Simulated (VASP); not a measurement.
# ScCu (Pm-3m) in VASP: further runs

ScCu is run at these levels: PBEsol; tasks: single point, relaxation of cell and atoms.

Program: VASP 6.6.1. These are calculated values, not measurements. Logs are shortened: lines on timing, memory, paths and dates and some standing lists are left out, and cuts for length are marked.

### Step 1. The cell of the first run

Symmetry: Pm-3m, No. 221, cubic system. Conventional cell: a = 3.209 Å, b = 3.209 Å, c = 3.209 Å, α = 90.00°, β = 90.00°, γ = 90.00°. Within 3.7 Å of Sc (site symmetry m-3m) lie 8 Cu at 2.78 Å and 6 Sc at 3.21 Å. Within 3.7 Å of Cu (site symmetry m-3m) lie 8 Sc at 2.78 Å and 6 Cu at 3.21 Å.

### Step 2. Single point, PBEsol

Contents of INCAR:

```
SYSTEM = ScCu
  PREC = Accurate
  ENCUT = 520
  EDIFF = 1E-6
  ISMEAR = 0
  SIGMA = 0.1
  LREAL = .FALSE.
  LASPH = .TRUE.
  NELM = 100
  ALGO = Normal
  ISIF = 2
  LWAVE = .FALSE.
  LCHARG = .FALSE.
  GGA = PS
  NBANDS = 18
```

Contents of KPOINTS:

```
Automatic mesh
0
G
  14 14 14
  0 0 0
```

Contents of POSCAR:

```
ScCu
1.0
    3.2093868849      0.0000000000      0.0000000000
    0.0000000000      3.2093868849      0.0000000000
    0.0000000000      0.0000000000      3.2093868849
Sc Cu
1 1
Direct
    0.5000000000      0.5000000000      0.5000000000
    0.0000000000      0.0000000000      0.0000000000
```

Potentials or basis: VASP PAW PBE potentials, release 64 (Sc_sv, Cu).

Started as:

```
cat potpaw_PBE.64/Sc_sv/POTCAR potpaw_PBE.64/Cu/POTCAR > POTCAR
mpirun -np 1 vasp_std > vasp.out
```

OUTCAR:

```text
SYSTEM = ScCu
   PREC = Accurate
   ENCUT = 520
   EDIFF = 1E-6
   ISMEAR = 0
   LREAL = .FALSE.
   LASPH = .TRUE.
   NELM = 100
   ISIF = 2
   GGA = PS

 ion  position               nearest neighbor table
   1  0.500  0.500  0.500-   2 2.78   2 2.78   2 2.78   2 2.78   2 2.78   2 2.78   2 2.78   2 2.78

   2  0.000  0.000  0.000-   1 2.78   1 2.78   1 2.78   1 2.78   1 2.78   1 2.78   1 2.78   1 2.78

  LATTYP: Found a simple cubic cell.
 ALAT       =     3.2093868849

  Lattice vectors:

 A1 = (   3.2093868849,   0.0000000000,   0.0000000000)
 A2 = (   0.0000000000,   3.2093868849,   0.0000000000)
 A3 = (   0.0000000000,   0.0000000000,   3.2093868849)

Analysis of symmetry for initial positions (statically):
=====================================================================
 Subroutine PRICEL returns:
 Original cell was already a primitive cell.

 Routine SETGRP: Setting up the symmetry group for a
 simple cubic supercell.

 Subroutine GETGRP returns: Found 48 space group operations
 (whereof 48 operations were pure point group operations)
 out of a pool of 48 trial point group operations.

The static configuration has the point symmetry O_h .

Analysis of symmetry for dynamics (positions and initial velocities):
=====================================================================
 Subroutine PRICEL returns:
 Original cell was already a primitive cell.

 Routine SETGRP: Setting up the symmetry group for a
 simple cubic supercell.

 Subroutine GETGRP returns: Found 48 space group operations
 (whereof 48 operations were pure point group operations)
 out of a pool of 48 trial point group operations.

The dynamic configuration has the point symmetry O_h .

 Subroutine INISYM returns: Found 48 space group operations
 (whereof 48 operations are pure point group operations),
 and found     1 'primitive' translations

----------------------------------------------------------------------------------------

                                     Primitive cell

  volume of cell :      33.0572

  direct lattice vectors                    reciprocal lattice vectors
     3.209386885  0.000000000  0.000000000     0.311585993  0.000000000  0.000000000
     0.000000000  3.209386885  0.000000000     0.000000000  0.311585993  0.000000000
     0.000000000  0.000000000  3.209386885     0.000000000  0.000000000  0.311585993

  length of vectors
     3.209386885  3.209386885  3.209386885     0.311585993  0.311585993  0.311585993

  position of ions in fractional coordinates (direct lattice)
     0.500000000  0.500000000  0.500000000
     0.000000000  0.000000000  0.000000000

  ion indices of the primitive-cell ions
   primitive index   ion index
                 1           1
                 2           2

----------------------------------------------------------------------------------------

 KPOINTS: Automatic mesh

Automatic generation of k-mesh.
 Grid dimensions read from file:
 generate k-points for:   14   14   14

 Generating k-lattice:

  Cartesian coordinates                     Fractional coordinates (reciprocal lattice)
     0.022256142  0.000000000  0.000000000     0.071428571  0.000000000  0.000000000
     0.000000000  0.022256142  0.000000000     0.000000000  0.071428571  0.000000000
     0.000000000  0.000000000  0.022256142     0.000000000  0.000000000  0.071428571

  Length of vectors
     0.022256142  0.022256142  0.022256142

  Shift w.r.t. Gamma in fractional coordinates (k-lattice)
     0.000000000  0.000000000  0.000000000

 Subroutine IBZKPT returns following result:
 ===========================================

 Found    120 irreducible k-points:

 Following reciprocal coordinates:
            Coordinates               Weight
  0.000000  0.000000  0.000000      1.000000
  0.071429  0.000000  0.000000      6.000000
  0.142857  0.000000  0.000000      6.000000
  0.214286  0.000000  0.000000      6.000000
  0.285714  0.000000  0.000000      6.000000
  0.357143  0.000000  0.000000      6.000000
[... 16 lines left out ...]
  0.285714  0.214286  0.000000     24.000000
  0.357143  0.214286  0.000000     24.000000
 [... further k-points ...]
   k-points           NKPTS =    120   k-points in BZ     NKDIM =    120   number of bands    NBANDS=     18
   number of dos      NEDOS =    301   number of ions     NIONS =      2
   total plane-waves  NPLWV =  13824
   dimension x,y,z NGX =    24 NGY =   24 NGZ =   24
   dimension x,y,z NGXF=    48 NGYF=   48 NGZF=   48
   ions per type =               1   1
   NGX,Y,Z   is equivalent  to a cutoff of  12.43, 12.43, 12.43 a.u.
   NGXF,Y,Z  is equivalent  to a cutoff of  24.86, 24.86, 24.86 a.u.
 SYSTEM =  ScCu
   PREC   = accura    normal or accurate (medium, high low for compatibility)
   ISTART =      0    job   : 0-new  1-cont  2-samecut
   ICHARG =      2    charge: 1-file 2-atom 10-const
   ISPIN  =      1    spin polarized calculation?
   LNONCOLLINEAR =      F non collinear calculations
   LSORBIT =      F    spin-orbit coupling
   LASPH  =      T    aspherical Exc in radial PAW
   ENCUT  =  520.0 eV  38.22 Ry    6.18 a.u.   5.97  5.97  5.97*2*pi/ulx,y,z
   NELM   =    100;   NELMIN=  2; NELMDL= -5     # of ELM steps
   EDIFF  = 0.1E-05   stopping-criterion for ELM
   LREAL  =      F    real-space projection
   EDIFFG = 0.1E-04   stopping-criterion for IOM
   NSW    =      0    number of steps for IOM
   IBRION =     -1    ionic relax: 0-MD 1-quasi-New 2-CG
   NFREE  =      0    steps in history (QN), initial steepest desc. (CG)
   ISIF   =      2    stress and relaxation
   ISYM   =      2    0-nonsym 1-usesym 2-fastsym
   POTIM  = 0.5000    time-step for ionic-motion
   TEBEG  =    0.0;   TEEND  =   0.0 temperature during run
   PSTRESS=    0.0 pullay stress
   NELECT =      22.0000    total number of electrons
   NUPDOWN=      -1.0000    fix difference up-down
   EMIN   =  10.00;   EMAX   =-10.00  energy-range for DOS
   EFERMI =   0.00;   METHOD = LEGACY
   ISMEAR =     0;   SIGMA  =   0.10  broadening in eV -4-tet -1-fermi 0-gaus
   EFERMI_NEDOS =   21; number of points for ismear=-14 and -15
   IALGO  =     38    algorithm
   IMIX   =      4    mixing-type and parameters
     AMIX     =   0.40;   BMIX     =  1.00
     AMIX_MAG =   1.60;   BMIX_MAG =  1.00
  volume/ion in A,a.u.               =      16.53       111.54
  Fermi-wavevector in a.u.,A,eV,Ry     =   1.429312  2.701008 27.795781  2.042932
  Thomas-Fermi vector in A             =   2.549279
   LORBIT       =      0    0 simple, 1 ext, 2 COOP (PROOUT), +10 PAW based schemes
   GGA     = PS    functional components
   LHFCALC =     F    Hartree Fock is set to
   AEXX    =    0.0000 exact exchange contribution
   IVDW    =     0    specifies the selected vdW correction
   LEPSILON=     F    determine dielectric tensor
   LRPA    =     F    only Hartree local field effects (RPA)
 non-spin polarized calculation
 Gauss-broadening in eV      SIGMA  =   0.10
  energy-cutoff  :      520.00
  volume of cell :       33.06
 maximum number of plane-waves:       912
 NGX is ok and might be reduce to    24
   NGX = 11   NGY = 11   NGZ = 11

 number of electron      22.0000021 magnetization

 Free energy of the ion-electron system (eV)
  ---------------------------------------------------
  ext. energy  EPLUGINS =         0.00000000
  ---------------------------------------------------
  free energy    TOTEN  =       -11.44264723 eV

  energy without entropy =      -11.43685177  energy(sigma->0) =      -11.43974950

 E-fermi :   5.7259     XC(G=0): -11.4718

 val. band max:        5.7185303569   @ k =   0.2857   0.2857   0.0714
 cond. band min:       5.7319152260   @ k =   0.2857   0.1429   0.1429
 fundamental gap:      0.0133848691
 Fermi energy:         5.7258690460

 k-point     1 :       0.0000    0.0000    0.0000
  band No.  band energies     occupation
      1     -43.6310      2.00000
      2     -22.2314      2.00000
      3     -22.2314      2.00000
      4     -22.2314      2.00000
      5      -1.5294      2.00000
      6       1.7335      2.00000
[... 10 lines left out ...]
     17      12.7372      0.00000
     18      12.7372      0.00000

 k-point     2 :       0.0714    0.0000    0.0000
  band No.  band energies     occupation
      1     -43.6297      2.00000
      2     -22.2454      2.00000
      3     -22.2303      2.00000
      4     -22.2303      2.00000
      5      -1.4425      2.00000
      6       1.7533      2.00000
[... 10 lines left out ...]
     17      12.9733      0.00000
     18      12.9733      0.00000

 k-point     3 :       0.1429    0.0000    0.0000
  band No.  band energies     occupation
      1     -43.6260      2.00000
      2     -22.2844      2.00000
      3     -22.2271      2.00000
      4     -22.2271      2.00000
      5      -1.1858      2.00000
      6       1.8100      2.00000
[... 10 lines left out ...]
     17      13.5861      0.00000
     18      13.5861      0.00000

 k-point     4 :       0.2143    0.0000    0.0000
  band No.  band energies     occupation
      1     -43.6207      2.00000
      2     -22.3403      2.00000
      3     -22.2225      2.00000
      4     -22.2225      2.00000
      5      -0.7717      2.00000
      6       1.8946      2.00000
[... 375 lines left out ...]
      4     -22.2133      2.00000
      5      -0.0997      2.00000
      6       1.9798      2.00000
[... 10 lines left out ...]
     17      12.5251      0.00000
     18      15.5481      0.00000

 k-point    23 :       0.2857    0.2143    0.0000
  band No.  band energies     occupation
      1     -43.6047      2.00000
      2     -22.3884      2.00000
      3     -22.3210      2.00000
      4     -22.2080      2.00000
      5       0.3649      2.00000
      6       2.0127      2.00000
[... 10 lines left out ...]
     17      12.8804      0.00000
     18      16.2630      0.00000

 k-point    24 :       0.3571    0.2143    0.0000
  band No.  band energies     occupation
      1     -43.5994      2.00000
      2     -22.4414      2.00000
      3     -22.3150      2.00000
      4     -22.2032      2.00000
      5       0.8670      2.00000
      6       2.0196      2.00000
[... 10 lines left out ...]
     17      13.4865      0.00000
     18      17.0424      0.00000

 [... further k-points ...]

------------------------ aborting loop because EDIFF is reached ----------------------------------------

  FORCE on cell =-STRESS in cart. coord.  units (eV):
  Direction    XX          YY          ZZ          XY          YZ          ZX
  --------------------------------------------------------------------------------------
  -------------------------------------------------------------------------------------
  Total        0.0814513      0.0814513      0.0814513     -0.0000000     -0.0000000     -0.0000000
  in kB        3.9476830      3.9476830      3.9476830     -0.0000000     -0.0000000     -0.0000000
  external PRESSURE =       3.9476830 kB  Pullay stress =       0.0000000 kB

 VOLUME and BASIS-vectors are now :
 -----------------------------------------------------------------------------
  energy-cutoff  :      520.00
  volume of cell :       33.06
      direct lattice vectors                 reciprocal lattice vectors
     3.209386885  0.000000000  0.000000000     0.311585993  0.000000000  0.000000000
     0.000000000  3.209386885  0.000000000     0.000000000  0.311585993  0.000000000
     0.000000000  0.000000000  3.209386885     0.000000000  0.000000000  0.311585993

 POSITION                                       TOTAL-FORCE (eV/Angst)
 -----------------------------------------------------------------------------------
      1.60469      1.60469      1.60469         0.000000      0.000000      0.000000
      0.00000      0.00000      0.00000         0.000000      0.000000      0.000000
 -----------------------------------------------------------------------------------
    total drift:                                0.000000      0.000000     -0.000000

  FREE ENERGIE OF THE ION-ELECTRON SYSTEM (eV)
  ---------------------------------------------------
  free  energy   TOTEN  =       -11.4426472252 eV

  energy  without entropy=      -11.4368517736  energy(sigma->0) =      -11.43974950
```

Wall time 44 s (1 thread of Intel Xeon 6975P-C (Granite Rapids), shared host); peak memory 0.18 GiB.

Results:

```
Free energy            : -11.4426 eV
Pressure               : 0.4 GPa
Band gap on the k mesh : zero (bands 11 and 12 overlap by 2.07 eV)
```

Caveat: the PAW data sets were made with another functional, which shifts forces and pressure a little.

### Step 3. Relaxation of cell and atoms, PBEsol

This run uses another cell than the first one, of 17.26 Å³/atom.

Contents of INCAR:

```
SYSTEM = ScCu
  PREC = Accurate
  ENCUT = 600
  EDIFF = 1E-6
  ISMEAR = 0
  SIGMA = 0.1
  LREAL = .False.
  LASPH = .True.
  NELM = 100
  ALGO = Normal
  ISIF = 3
  LWAVE = .False.
  LCHARG = .False.
  GGA = PS
  IBRION = 2
  NSW = 100
  EDIFFG = -0.005
```

Contents of KPOINTS:

```
Automatic mesh
0
Gamma
  14 14 14
  0 0 0
```

Contents of POSCAR:

```
ScCu
1.0
    3.2560000000      0.0000000000      0.0000000000
    0.0000000000      3.2560000000      0.0000000000
    0.0000000000      0.0000000000      3.2560000000
Sc Cu
1 1
Direct
    0.5000000000      0.5000000000      0.5000000000
    0.0000000000      0.0000000000      0.0000000000
```

Potentials or basis: VASP PAW PBE potentials, release 64 (Sc_sv, Cu).

Started as:

```
cat potpaw_PBE.64/Sc_sv/POTCAR potpaw_PBE.64/Cu/POTCAR > POTCAR
mpirun -np 1 vasp_std > vasp.out
```

It took 3.1 min on 1 thread of Intel Xeon 6975P-C (Granite Rapids), shared host; peak memory 0.22 GiB.

It converged, with:

- Free energy: -11.4437 eV
- Relaxed volume: 16.61 Å³/atom
- Relaxed cell: a = 3.215 Å, b = 3.215 Å, c = 3.215 Å, α = 90.00°, β = 90.00°, γ = 90.00°
- Space group after relaxing (to 0.1 Å): Pm-3m (No. 221)
- Energy gained by relaxing: 7.4 meV/atom
- Ionic steps: 3
- Pressure after relaxing: 0.0 GPa
- Band gap on the k mesh: zero (bands 11 and 12 overlap by 2.06 eV)

Step by step:
| step | energy change (eV) | largest force (eV/Å) | pressure (GPa) | volume (Å³) |
| --- | --- | --- | --- | --- |
| 1 | 0.0000 | 0.0000 | -3.54 | 34.52 |
| 2 | -0.0117 | 0.0000 | 1.73 | 32.65 |
| 3 | -0.0147 | 0.0000 | -0.02 | 33.22 |

Final structure:
```yaml
crystal:
  lattice:
    - [3.21451, 0.00000, 0.00000]
    - [0.00000, 3.21451, 0.00000]
    - [0.00000, 0.00000, 3.21451]
  atoms:
    - { symbol: Sc, position: [0.50000, 0.50000, 0.50000] }
    - { symbol: Cu, position: [0.00000, 0.00000, 0.00000] }
```

Levels at points of the mesh, in eV from the Fermi level:
| k point | band 8 | band 9 | band 10 | band 11 | band 12 | band 13 | band 14 | band 15 |
| --- | --- | --- | --- | --- | --- | --- | --- | --- |
| (0.00, 0.00, 0.00) | -3.07 | -3.07 | -3.07 | 0.54 | 0.54 | 3.33 | 3.33 | 3.33 |
| (0.50, 0.00, 0.00) | -3.18 | -3.18 | -2.96 | -2.10 | 0.28 | 1.45 | 1.45 | 3.23 |
| (0.50, 0.50, 0.00) | -3.42 | -2.71 | -1.83 | 0.18 | 0.18 | 0.93 | 2.64 | 2.64 |
| (0.50, 0.50, 0.50) | -2.70 | -2.70 | -1.52 | -1.52 | -1.52 | 3.32 | 4.09 | 4.09 |

Caveat: the PAW data sets were made with another functional, which shifts forces and pressure a little.

### Step 4. Single point, PBEsol

Contents of INCAR:

```
SYSTEM = ScCu
ALGO     = Normal         ! electronic algorithm
EDIFF    = 1E-6           ! SCF threshold, eV
ENCUT    = 520            ! plane-wave cutoff, eV
GGA      = PS             ! functional
ISIF     = 2              ! what is computed and relaxed
ISMEAR   = -1             ! smearing method
LASPH    = .TRUE.         ! aspherical terms in the spheres
LCHARG   = .FALSE.        ! write CHGCAR
LREAL    = .FALSE.        ! projectors in reciprocal space
LWAVE    = .FALSE.        ! write WAVECAR
NBANDS   = 18             ! bands
NELM     = 100            ! most SCF steps
PREC     = Accurate       ! precision mode
SIGMA    = 0.15           ! smearing width, eV
```

Contents of KPOINTS:

```
k-points
0
G
  14 14 14
  0 0 0
```

Contents of POSCAR:

```
ScCu
1.0
    3.2112664734      0.0000000000      0.0000000000
    0.0000000000      3.2112664734      0.0000000000
    0.0000000000      0.0000000000      3.2112664734
Sc Cu
1 1
Direct
    0.5000000000      0.5000000000      0.5000000000
    0.0000000000      0.0000000000      0.0000000000
```

Started as:

```
cat potpaw_PBE.64/Sc_sv/POTCAR potpaw_PBE.64/Cu/POTCAR > POTCAR
mpirun -np 1 vasp_std > vasp.out
```

Run time: 42 s. Hardware: 1 thread of Intel Xeon 6975P-C (Granite Rapids), shared host; peak memory 0.19 GiB.

It converged, with:

* Free energy: -11.4937 eV
* Pressure: 0.4 GPa
* Band gap on the k mesh: zero (bands 11 and 12 overlap by 2.07 eV)

Levels at points of the mesh, in eV from the Fermi level:
```csv
k point,band 9,band 10,band 11,band 12,band 13,band 14
"(0.00, 0.00, 0.00)",-3.07,-3.07,0.57,0.57,3.39,3.39
"(0.50, 0.00, 0.00)",-3.18,-2.96,-2.09,0.31,1.49,1.49
"(0.50, 0.50, 0.00)",-2.71,-1.81,0.20,0.20,0.97,2.69
"(0.50, 0.50, 0.50)",-2.70,-1.50,-1.50,-1.50,3.34,4.15
```

Caveat: the PAW data sets were made with another functional, which shifts forces and pressure a little.

### Step 5. Relaxation of cell and atoms, PBEsol

Contents of INCAR:

```
ALGO = Normal
EDIFF = 1E-7
EDIFFG = -0.001
ENCUT = 600
GGA = PS
IBRION = 2
ISIF = 3
ISMEAR = -1
LASPH = T
LCHARG = F
LREAL = F
LWAVE = F
NELM = 100
NSW = 80
PREC = Accurate
SIGMA = 0.15
```

Contents of KPOINTS:

```
k-points
0
Gamma
  14 14 14
```

Contents of POSCAR:

```
ScCu
1.0
    3.2093868849      0.0000000000      0.0000000000
    0.0000000000      3.2093868849      0.0000000000
    0.0000000000      0.0000000000      3.2093868849
Sc Cu
1 1
Direct
    0.5000000000      0.5000000000      0.5000000000
    0.0000000000      0.0000000000      0.0000000000
```

Started as:

```
cat potpaw_PBE.64/Sc_sv/POTCAR potpaw_PBE.64/Cu/POTCAR > POTCAR
mpirun -np 1 vasp_std > vasp.out
```

Run time: 3.5 min. Hardware: 1 thread of Intel Xeon 6975P-C (Granite Rapids), shared host; peak memory 0.23 GiB.

It converged, with:

```yaml
Free_energy: -11.4944 eV
Relaxed_volume: 16.64 Å³/atom
Relaxed_cell: a = 3.217 Å, b = 3.217 Å, c = 3.217 Å, α = 90.00°, β = 90.00°, γ = 90.00°
Space_group_after_relaxing_to_0.1_Å: Pm-3m (No. 221)
Energy_gained_by_relaxing: 0.2 meV/atom
Ionic_steps: 5
Pressure_after_relaxing: 0.0 GPa
Band_gap_on_the_k_mesh: zero (bands 11 and 12 overlap by 2.06 eV)
```

Step by step:
```tsv
step	energy change (eV)	largest force (eV/Å)	pressure (GPa)	volume (Å³)
1	0.0000	0.0000	0.56	33.06
2	-0.0004	0.0000	-0.16	33.33
3	-0.0004	0.0000	0.04	33.28
4	-0.0004	0.0000	-0.07	33.29
5	-0.0004	0.0000	0.01	33.28
```

Final structure:
```xyz
2
Lattice="3.2167 0.0000 0.0000 0.0000 3.2167 0.0000 0.0000 0.0000 3.2167" Properties=species:S:1:pos:R:3 pbc="T T T"
Sc    1.6084    1.6084    1.6084
Cu    0.0000    0.0000    0.0000
```

Levels at points of the mesh, in eV from the Fermi level:
```
           k point  band 9  band 10  band 11  band 12  band 13  band 14
(0.00, 0.00, 0.00)   -3.06    -3.06     0.57     0.57     3.37     3.37
(0.50, 0.00, 0.00)   -3.17    -2.95    -2.09     0.32     1.48     1.48
(0.50, 0.50, 0.00)   -2.70    -1.81     0.20     0.20     0.96     2.67
(0.50, 0.50, 0.50)   -2.69    -1.49    -1.49    -1.49     3.32     4.13
```

Caveat: the PAW data sets were made with another functional, which shifts forces and pressure a little. Zero-point motion and thermal expansion aren't in these numbers.

[end of part 1 of 2]
